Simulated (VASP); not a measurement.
# Hf8HO16 (a cell with a defect) in VASP: single point with PBE

Aim: the single point of Hf8HO16 (a cell with a defect) with PBE.

Everything below comes from runs of VASP 6.6.1. Logs are shortened: lines on timing, memory, paths and dates and some standing lists are left out, and cuts for length are marked.

## 1. The cell of the first run

The cell holds a defect, 25 atoms: a = 6.783 Å, b = 7.335 Å, c = 7.335 Å, α = 90.57°, β = 116.24°, γ = 116.24°.

## 2. Single point, PBE

Input file INCAR:

```
ALGO     = Normal         # electronic algorithm
EDIFF    = 1E-6           # SCF threshold, eV
ENCUT    = 520            # plane-wave cutoff, eV
GGA      = PE             # functional
ISIF     = 2              # what is computed and relaxed
ISMEAR   = 0              # smearing method
LASPH    = T              # aspherical terms in the spheres
LCHARG   = T              # write CHGCAR
LELF     = T              # ELF
LREAL    = Auto         
LVHAR    = T            
LWAVE    = F              # write WAVECAR
NBANDS   = 106            # bands
NELECT   = 176.0        
NELM     = 100            # most SCF steps
PREC     = Accurate       # precision mode
SIGMA    = 0.02           # smearing width, eV
```

Input file KPOINTS:

```
Automatic mesh
0
Gamma
  2 2 2
  0.5 0.5 0.5
```

Input file POSCAR:

```
Hf8HO16
1.0
   -4.2678164926      0.0000000000     -5.2715617563
    5.1609167906      5.2121152801     -0.0053389574
    5.1609167906     -5.2121152801     -0.0053389574
Hf O H
8 16 1
Direct
    0.3055040194      0.0282181456      0.5609009903
    0.3010881531      0.5189321874      0.0598602195
    0.2103345054      0.4301244304      0.4787908731
    0.2141872876      0.9510122363      0.9920000027
    0.7179027396      0.4957226388      0.9536187863
    0.7123778270      0.9890801957      0.4481392234
    0.7993494464      0.0612215553      0.0145640430
    0.7888575686      0.5532019165      0.5177739345
    0.0268817779      0.1057764716      0.3639580358
    0.0267503726      0.6079410762      0.8652906565
    0.4858985961      0.1432707662      0.8974760730
    0.4835634165      0.6351486757      0.3985697244
    0.9884605095      0.4013379997      0.1439634240
    0.9860758143      0.8932967221      0.6341312382
    0.5227010919      0.3614495224      0.6071773052
    0.5264820825      0.8685795813      0.1070830762
    0.6629617281      0.0346316920      0.6990638465
    0.6762388923      0.5433366903      0.2066771802
    0.8509017336      0.8102932222      0.9699714528
    0.8509207281      0.3070806611      0.4712065306
    0.3545100813      0.4822297197      0.8062893464
    0.3430216996      0.9629152904      0.3088008179
    0.1892196896      0.7013270847      0.5686185178
    0.1676845820      0.2038250339      0.0371576110
    0.2800923108      0.6978923559      0.7166147547
```

Potentials or basis: VASP PAW PBE potentials, release 64 (Hf_pv, O, H).

On the command line:

```
> cat potpaw_PBE.64/Hf_pv/POTCAR potpaw_PBE.64/O/POTCAR potpaw_PBE.64/H/POTCAR > POTCAR
> mpirun -np 1 vasp_std > vasp.out
```

OUTCAR:

```text
EDIFF = 1E-6
   ENCUT = 520
   GGA = PE
   ISIF = 2
   ISMEAR = 0
   LASPH = T
   LREAL = Auto
   NELECT = 176.0
   NELM = 100
   PREC = Accurate

 ion  position               nearest neighbor table
   1  0.306  0.028  0.561-  22 2.05   9 2.13  15 2.15  17 2.15  11 2.16  23 2.18  14 2.26   3 3.29
                             6 3.33   7 3.43   5 3.48   4 3.49   8 3.57   6 3.60
   2  0.301  0.519  0.060-  24 2.05  21 2.08  10 2.16  12 2.18  18 2.20  16 2.25  13 2.27   5 3.32
                             3 3.41   8 3.42   7 3.44   6 3.47   4 3.47   5 3.60
   3  0.210  0.430  0.479-   9 2.08  21 2.11  12 2.14  20 2.17  23 2.17  13 2.19  15 2.19  25 2.35
                             1 3.29   7 3.38   6 3.40   2 3.41   8 3.47   5 3.48   8 3.49
   4  0.214  0.951  0.992-  24 2.06  22 2.07  19 2.14  11 2.17  10 2.21  16 2.26  14 2.30   7 3.32
                             5 3.43   6 3.44   2 3.47   1 3.49   8 3.52   7 3.61
   5  0.718  0.496  0.954-  18 2.05  19 2.05  13 2.16  21 2.16  15 2.24  11 2.27  10 2.27   2 3.32
                             4 3.43   8 3.44   7 3.47   1 3.48   3 3.48   2 3.60
   6  0.712  0.989  0.448-  17 2.06  20 2.07  22 2.16  14 2.18  16 2.19  12 2.28   9 2.29   1 3.33
                             3 3.40   4 3.44   8 3.47   2 3.47   7 3.49   1 3.60
   7  0.799  0.061  0.015-  17 2.05  19 2.07  24 2.16  16 2.17  13 2.19   9 2.26  11 2.27   4 3.32
                             3 3.38   1 3.43   2 3.44   5 3.47   6 3.49   4 3.61
   8  0.789  0.553  0.518-  18 2.05  20 2.08  15 2.12  14 2.18  12 2.22  10 2.24  23 2.28   2 3.42
                             5 3.44   6 3.47   3 3.47   3 3.49   4 3.52   1 3.57
   9  0.027  0.106  0.364-   3 2.08   1 2.13   7 2.26   6 2.29
  10  0.027  0.608  0.865-   2 2.16   4 2.21   8 2.24   5 2.27
  11  0.486  0.143  0.897-   1 2.16   4 2.17   5 2.27   7 2.27
  12  0.484  0.635  0.399-   3 2.14   2 2.18   8 2.22   6 2.28
  13  0.988  0.401  0.144-   5 2.16   3 2.19   7 2.19   2 2.27
  14  0.986  0.893  0.634-   6 2.18   8 2.18   1 2.26   4 2.30
  15  0.523  0.361  0.607-   8 2.12   1 2.15   3 2.19   5 2.24
  16  0.526  0.869  0.107-   7 2.17   6 2.19   2 2.25   4 2.26
  17  0.663  0.035  0.699-   7 2.05   6 2.06   1 2.15
  18  0.676  0.543  0.207-   5 2.05   8 2.05   2 2.20
  19  0.851  0.810  0.970-   5 2.05   7 2.07   4 2.14
  20  0.851  0.307  0.471-   6 2.07   8 2.08   3 2.17
  21  0.355  0.482  0.806-   2 2.08   3 2.11   5 2.16
  22  0.343  0.963  0.309-   1 2.05   4 2.07   6 2.16
  23  0.189  0.701  0.569-  25 0.99   3 2.17   1 2.18   8 2.28
  24  0.168  0.204  0.037-   2 2.05   4 2.06   7 2.16
  25  0.280  0.698  0.717-  23 0.99   3 2.35

  LATTYP: Found a base centered monoclinic cell.
 ALAT       =    10.3218391043
 B/A-ratio  =     1.0099198849
 C/A-ratio  =     0.6571112813
 COS(beta)  =    -0.6284260798

  Lattice vectors:

 A1 = (   5.1609167906,   5.2121152801,  -0.0053389574)
 A2 = (   5.1609167906,  -5.2121152801,  -0.0053389574)
 A3 = (  -4.2678164926,   0.0000000000,  -5.2715617563)

Analysis of symmetry for initial positions (statically):
=====================================================================
 Subroutine PRICEL returns:
 Original cell was already a primitive cell.

 Routine SETGRP: Setting up the symmetry group for a
 base centered monoclinic supercell.

 Subroutine GETGRP returns: Found  1 space group operations
 (whereof  1 operations were pure point group operations)
 out of a pool of  4 trial point group operations.

The static configuration has the point symmetry C_1 .

Analysis of symmetry for dynamics (positions and initial velocities):
=====================================================================
 Subroutine PRICEL returns:
 Original cell was already a primitive cell.

 Routine SETGRP: Setting up the symmetry group for a
 base centered monoclinic supercell.

 Subroutine GETGRP returns: Found  1 space group operations
 (whereof  1 operations were pure point group operations)
 out of a pool of  4 trial point group operations.

The dynamic configuration has the point symmetry C_1 .

 Subroutine INISYM returns: Found  1 space group operations
 (whereof  1 operations are pure point group operations),
 and found     1 'primitive' translations

----------------------------------------------------------------------------------------

                                     Primitive cell

  volume of cell :     283.8401

  direct lattice vectors                    reciprocal lattice vectors
    -4.267816493  0.000000000 -5.271561756    -0.000196077  0.000000000 -0.189538362
     5.160916791  5.212115280 -0.005338957     0.096800939  0.095930342 -0.078369307
     5.160916791 -5.212115280 -0.005338957     0.096800939 -0.095930342 -0.078369307

  length of vectors
     6.782596919  7.334932605  7.334932605     0.189538463  0.157209416  0.157209416

[... 66 lines left out ...]
    -0.000098039  0.000000000 -0.094769181     0.500000000  0.000000000  0.000000000
     0.048400469  0.047965171 -0.039184654    -0.000000000  0.500000000  0.000000000
     0.048400469 -0.047965171 -0.039184654    -0.000000000  0.000000000  0.500000000

  Length of vectors
     0.094769232  0.078604708  0.078604708

  Shift w.r.t. Gamma in fractional coordinates (k-lattice)
     0.500000000  0.500000000  0.500000000

 Subroutine IBZKPT returns following result:
 ===========================================

 Found      4 irreducible k-points:

 Following reciprocal coordinates:
            Coordinates               Weight
  0.250000  0.250000  0.250000      2.000000
 -0.250000  0.250000  0.250000      2.000000
  0.250000 -0.250000  0.250000      2.000000
 -0.250000 -0.250000  0.250000      2.000000
   k-points           NKPTS =      4   k-points in BZ     NKDIM =      4   number of bands    NBANDS=    106
   number of dos      NEDOS =    301   number of ions     NIONS =     25
   total plane-waves  NPLWV = 156800
   dimension x,y,z NGX =    50 NGY =   56 NGZ =   56
   dimension x,y,z NGXF=   100 NGYF=  112 NGZF=  112
   ions per type =               8  16   1
   NGX,Y,Z   is equivalent  to a cutoff of  12.26, 12.69, 12.69 a.u.
   NGXF,Y,Z  is equivalent  to a cutoff of  24.51, 25.38, 25.38 a.u.
 SYSTEM =  unknown system
   PREC   = accura    normal or accurate (medium, high low for compatibility)
   ISTART =      0    job   : 0-new  1-cont  2-samecut
   ICHARG =      2    charge: 1-file 2-atom 10-const
   ISPIN  =      1    spin polarized calculation?
   LNONCOLLINEAR =      F non collinear calculations
   LSORBIT =      F    spin-orbit coupling
   LASPH  =      T    aspherical Exc in radial PAW
   ENCUT  =  520.0 eV  38.22 Ry    6.18 a.u.  12.61 13.64 13.64*2*pi/ulx,y,z
   NELM   =    100;   NELMIN=  2; NELMDL= -5     # of ELM steps
   EDIFF  = 0.1E-05   stopping-criterion for ELM
   LREAL  =      T    real-space projection
   EDIFFG = 0.1E-04   stopping-criterion for IOM
   NSW    =      0    number of steps for IOM
   IBRION =     -1    ionic relax: 0-MD 1-quasi-New 2-CG
   NFREE  =      0    steps in history (QN), initial steepest desc. (CG)
   ISIF   =      2    stress and relaxation
   ISYM   =      2    0-nonsym 1-usesym 2-fastsym
   POTIM  = 0.5000    time-step for ionic-motion
   TEBEG  =    0.0;   TEEND  =   0.0 temperature during run
   PSTRESS=    0.0 pullay stress
   NELECT =     176.0000    total number of electrons
   NUPDOWN=      -1.0000    fix difference up-down
   EMIN   =  10.00;   EMAX   =-10.00  energy-range for DOS
   EFERMI =   0.00;   METHOD = LEGACY
   ISMEAR =     0;   SIGMA  =   0.02  broadening in eV -4-tet -1-fermi 0-gaus
   EFERMI_NEDOS =   21; number of points for ismear=-14 and -15
   IALGO  =     38    algorithm
   IMIX   =      4    mixing-type and parameters
     AMIX     =   0.40;   BMIX     =  1.00
     AMIX_MAG =   1.60;   BMIX_MAG =  1.00
  volume/ion in A,a.u.               =      11.35        76.62
  Fermi-wavevector in a.u.,A,eV,Ry     =   1.396008  2.638072 26.515543  1.948837
  Thomas-Fermi vector in A             =   2.519404
   LORBIT       =      0    0 simple, 1 ext, 2 COOP (PROOUT), +10 PAW based schemes
   GGA     = PE    functional components
   LHFCALC =     F    Hartree Fock is set to
   AEXX    =    0.0000 exact exchange contribution
   IVDW    =     0    specifies the selected vdW correction
   LEPSILON=     F    determine dielectric tensor
   LRPA    =     F    only Hartree local field effects (RPA)
 non-spin polarized calculation
 Gauss-broadening in eV      SIGMA  =   0.02
  energy-cutoff  :      520.00
  volume of cell :      283.84
 maximum number of plane-waves:      7651
 NGX is ok and might be reduce to    50
   NGX = 25   NGY = 27   NGZ = 27

 number of electron     175.9999984 magnetization

 Free energy of the ion-electron system (eV)
  ---------------------------------------------------
  ext. energy  EPLUGINS =         0.00000000
  ---------------------------------------------------
  free energy    TOTEN  =      -252.04983851 eV

  energy without entropy =     -252.04983851  energy(sigma->0) =     -252.04983851

 E-fermi :   2.9961     XC(G=0): -11.2981

 val. band max:        2.8899750659   @ k =  -0.2500   0.2500   0.2500
 cond. band min:       7.1587679419   @ k =  -0.2500  -0.2500   0.2500
 fundamental gap:      4.2687928760
 Fermi energy:         2.9961447780

 k-point     1 :       0.2500    0.2500    0.2500
  band No.  band energies     occupation
      1     -26.6936      2.00000
      2     -26.5785      2.00000
      3     -26.5657      2.00000
      4     -26.5162      2.00000
      5     -26.5028      2.00000
      6     -26.4796      2.00000
[... 401 lines left out ...]
     99       8.7343      0.00000
    100       8.9165      0.00000
 [bands above 100 left out]

------------------------ aborting loop because EDIFF is reached ----------------------------------------

  FORCE on cell =-STRESS in cart. coord.  units (eV):
  Direction    XX          YY          ZZ          XY          YZ          ZX
  --------------------------------------------------------------------------------------
  -------------------------------------------------------------------------------------
  Total      -10.9241354    -11.2114140    -14.2776070      2.0229698     -0.8910192     -0.1954207
  in kB      -61.6628954    -63.2844820    -80.5920610     11.4189519     -5.0294892     -1.1030811
  external PRESSURE =     -68.5131461 kB  Pullay stress =       0.0000000 kB

 VOLUME and BASIS-vectors are now :
 -----------------------------------------------------------------------------
  energy-cutoff  :      520.00
  volume of cell :      283.84
      direct lattice vectors                 reciprocal lattice vectors
    -4.267816493  0.000000000 -5.271561756    -0.000196077  0.000000000 -0.189538362
     5.160916791  5.212115280 -0.005338957     0.096800939  0.095930342 -0.078369307
     5.160916791 -5.212115280 -0.005338957     0.096800939 -0.095930342 -0.078369307

 POSITION                                       TOTAL-FORCE (eV/Angst)
 -----------------------------------------------------------------------------------
      1.73656     -2.77640     -1.61363        -0.036119      0.007959     -0.071368
      1.70211      2.39274     -1.59029        -0.039688     -0.021965     -0.046717
      3.79317     -0.25366     -1.11364         0.023316     -0.014461      0.041484
      9.11361     -0.21363     -1.13948         0.061289     -0.029621      0.057183
      4.41605     -2.38661     -3.79221         0.057183      0.020484      0.045901
      4.37707      2.81945     -3.76302         0.050519      0.018196      0.055256
[... 17 lines left out ...]
      0.52804      0.86869     -0.88525         0.002147      0.006074      0.041250
      6.10477     -0.09758     -1.48408         0.033187     -0.091374     -0.053564
 -----------------------------------------------------------------------------------
    total drift:                               -0.010043     -0.006691      0.016889

  FREE ENERGIE OF THE ION-ELECTRON SYSTEM (eV)
  ---------------------------------------------------
  free  energy   TOTEN  =      -252.0498385138 eV

  energy  without entropy=     -252.0498385138  energy(sigma->0) =     -252.04983851
```

Wall time 8 min (1 thread of Intel Xeon 8259CL, shared host); peak memory 0.43 GiB.

What came out:

- Free energy: -252.0498 eV
- Largest force: 0.148 eV/Å

Forces on the atoms (eV/Å):
```
Hf  -0.036  0.008 -0.071
Hf  -0.040 -0.022 -0.047
Hf   0.023 -0.014  0.041
Hf   0.061 -0.030  0.057
Hf   0.057  0.020  0.046
Hf   0.051  0.018  0.055
Hf  -0.050  0.012 -0.061
Hf  -0.028  0.024 -0.026
O    0.058  0.016 -0.030
O    0.040 -0.003 -0.006
O   -0.052  0.002  0.011
O   -0.060 -0.009  0.009
O   -0.042 -0.011  0.004
O   -0.037 -0.003  0.012
O    0.030  0.005  0.018
O    0.040  0.003 -0.003
O    0.013 -0.005  0.039
O   -0.004 -0.010  0.039
O   -0.003 -0.004 -0.048
O   -0.014 -0.015 -0.034
O   -0.004 -0.017 -0.040
O    0.008  0.014 -0.047
O   -0.047  0.105  0.093
O    0.002  0.006  0.041
H    0.033 -0.091 -0.054
```

Caveat: the k points lie up to 0.55 Å⁻¹ apart; the cell carries a net charge on a neutralising background, which shifts energy and pressure; the cell is charged against a uniform background, so pressure and absolute levels hang on convention; spin-orbit coupling is left out, which moves the levels of the heavy elements.
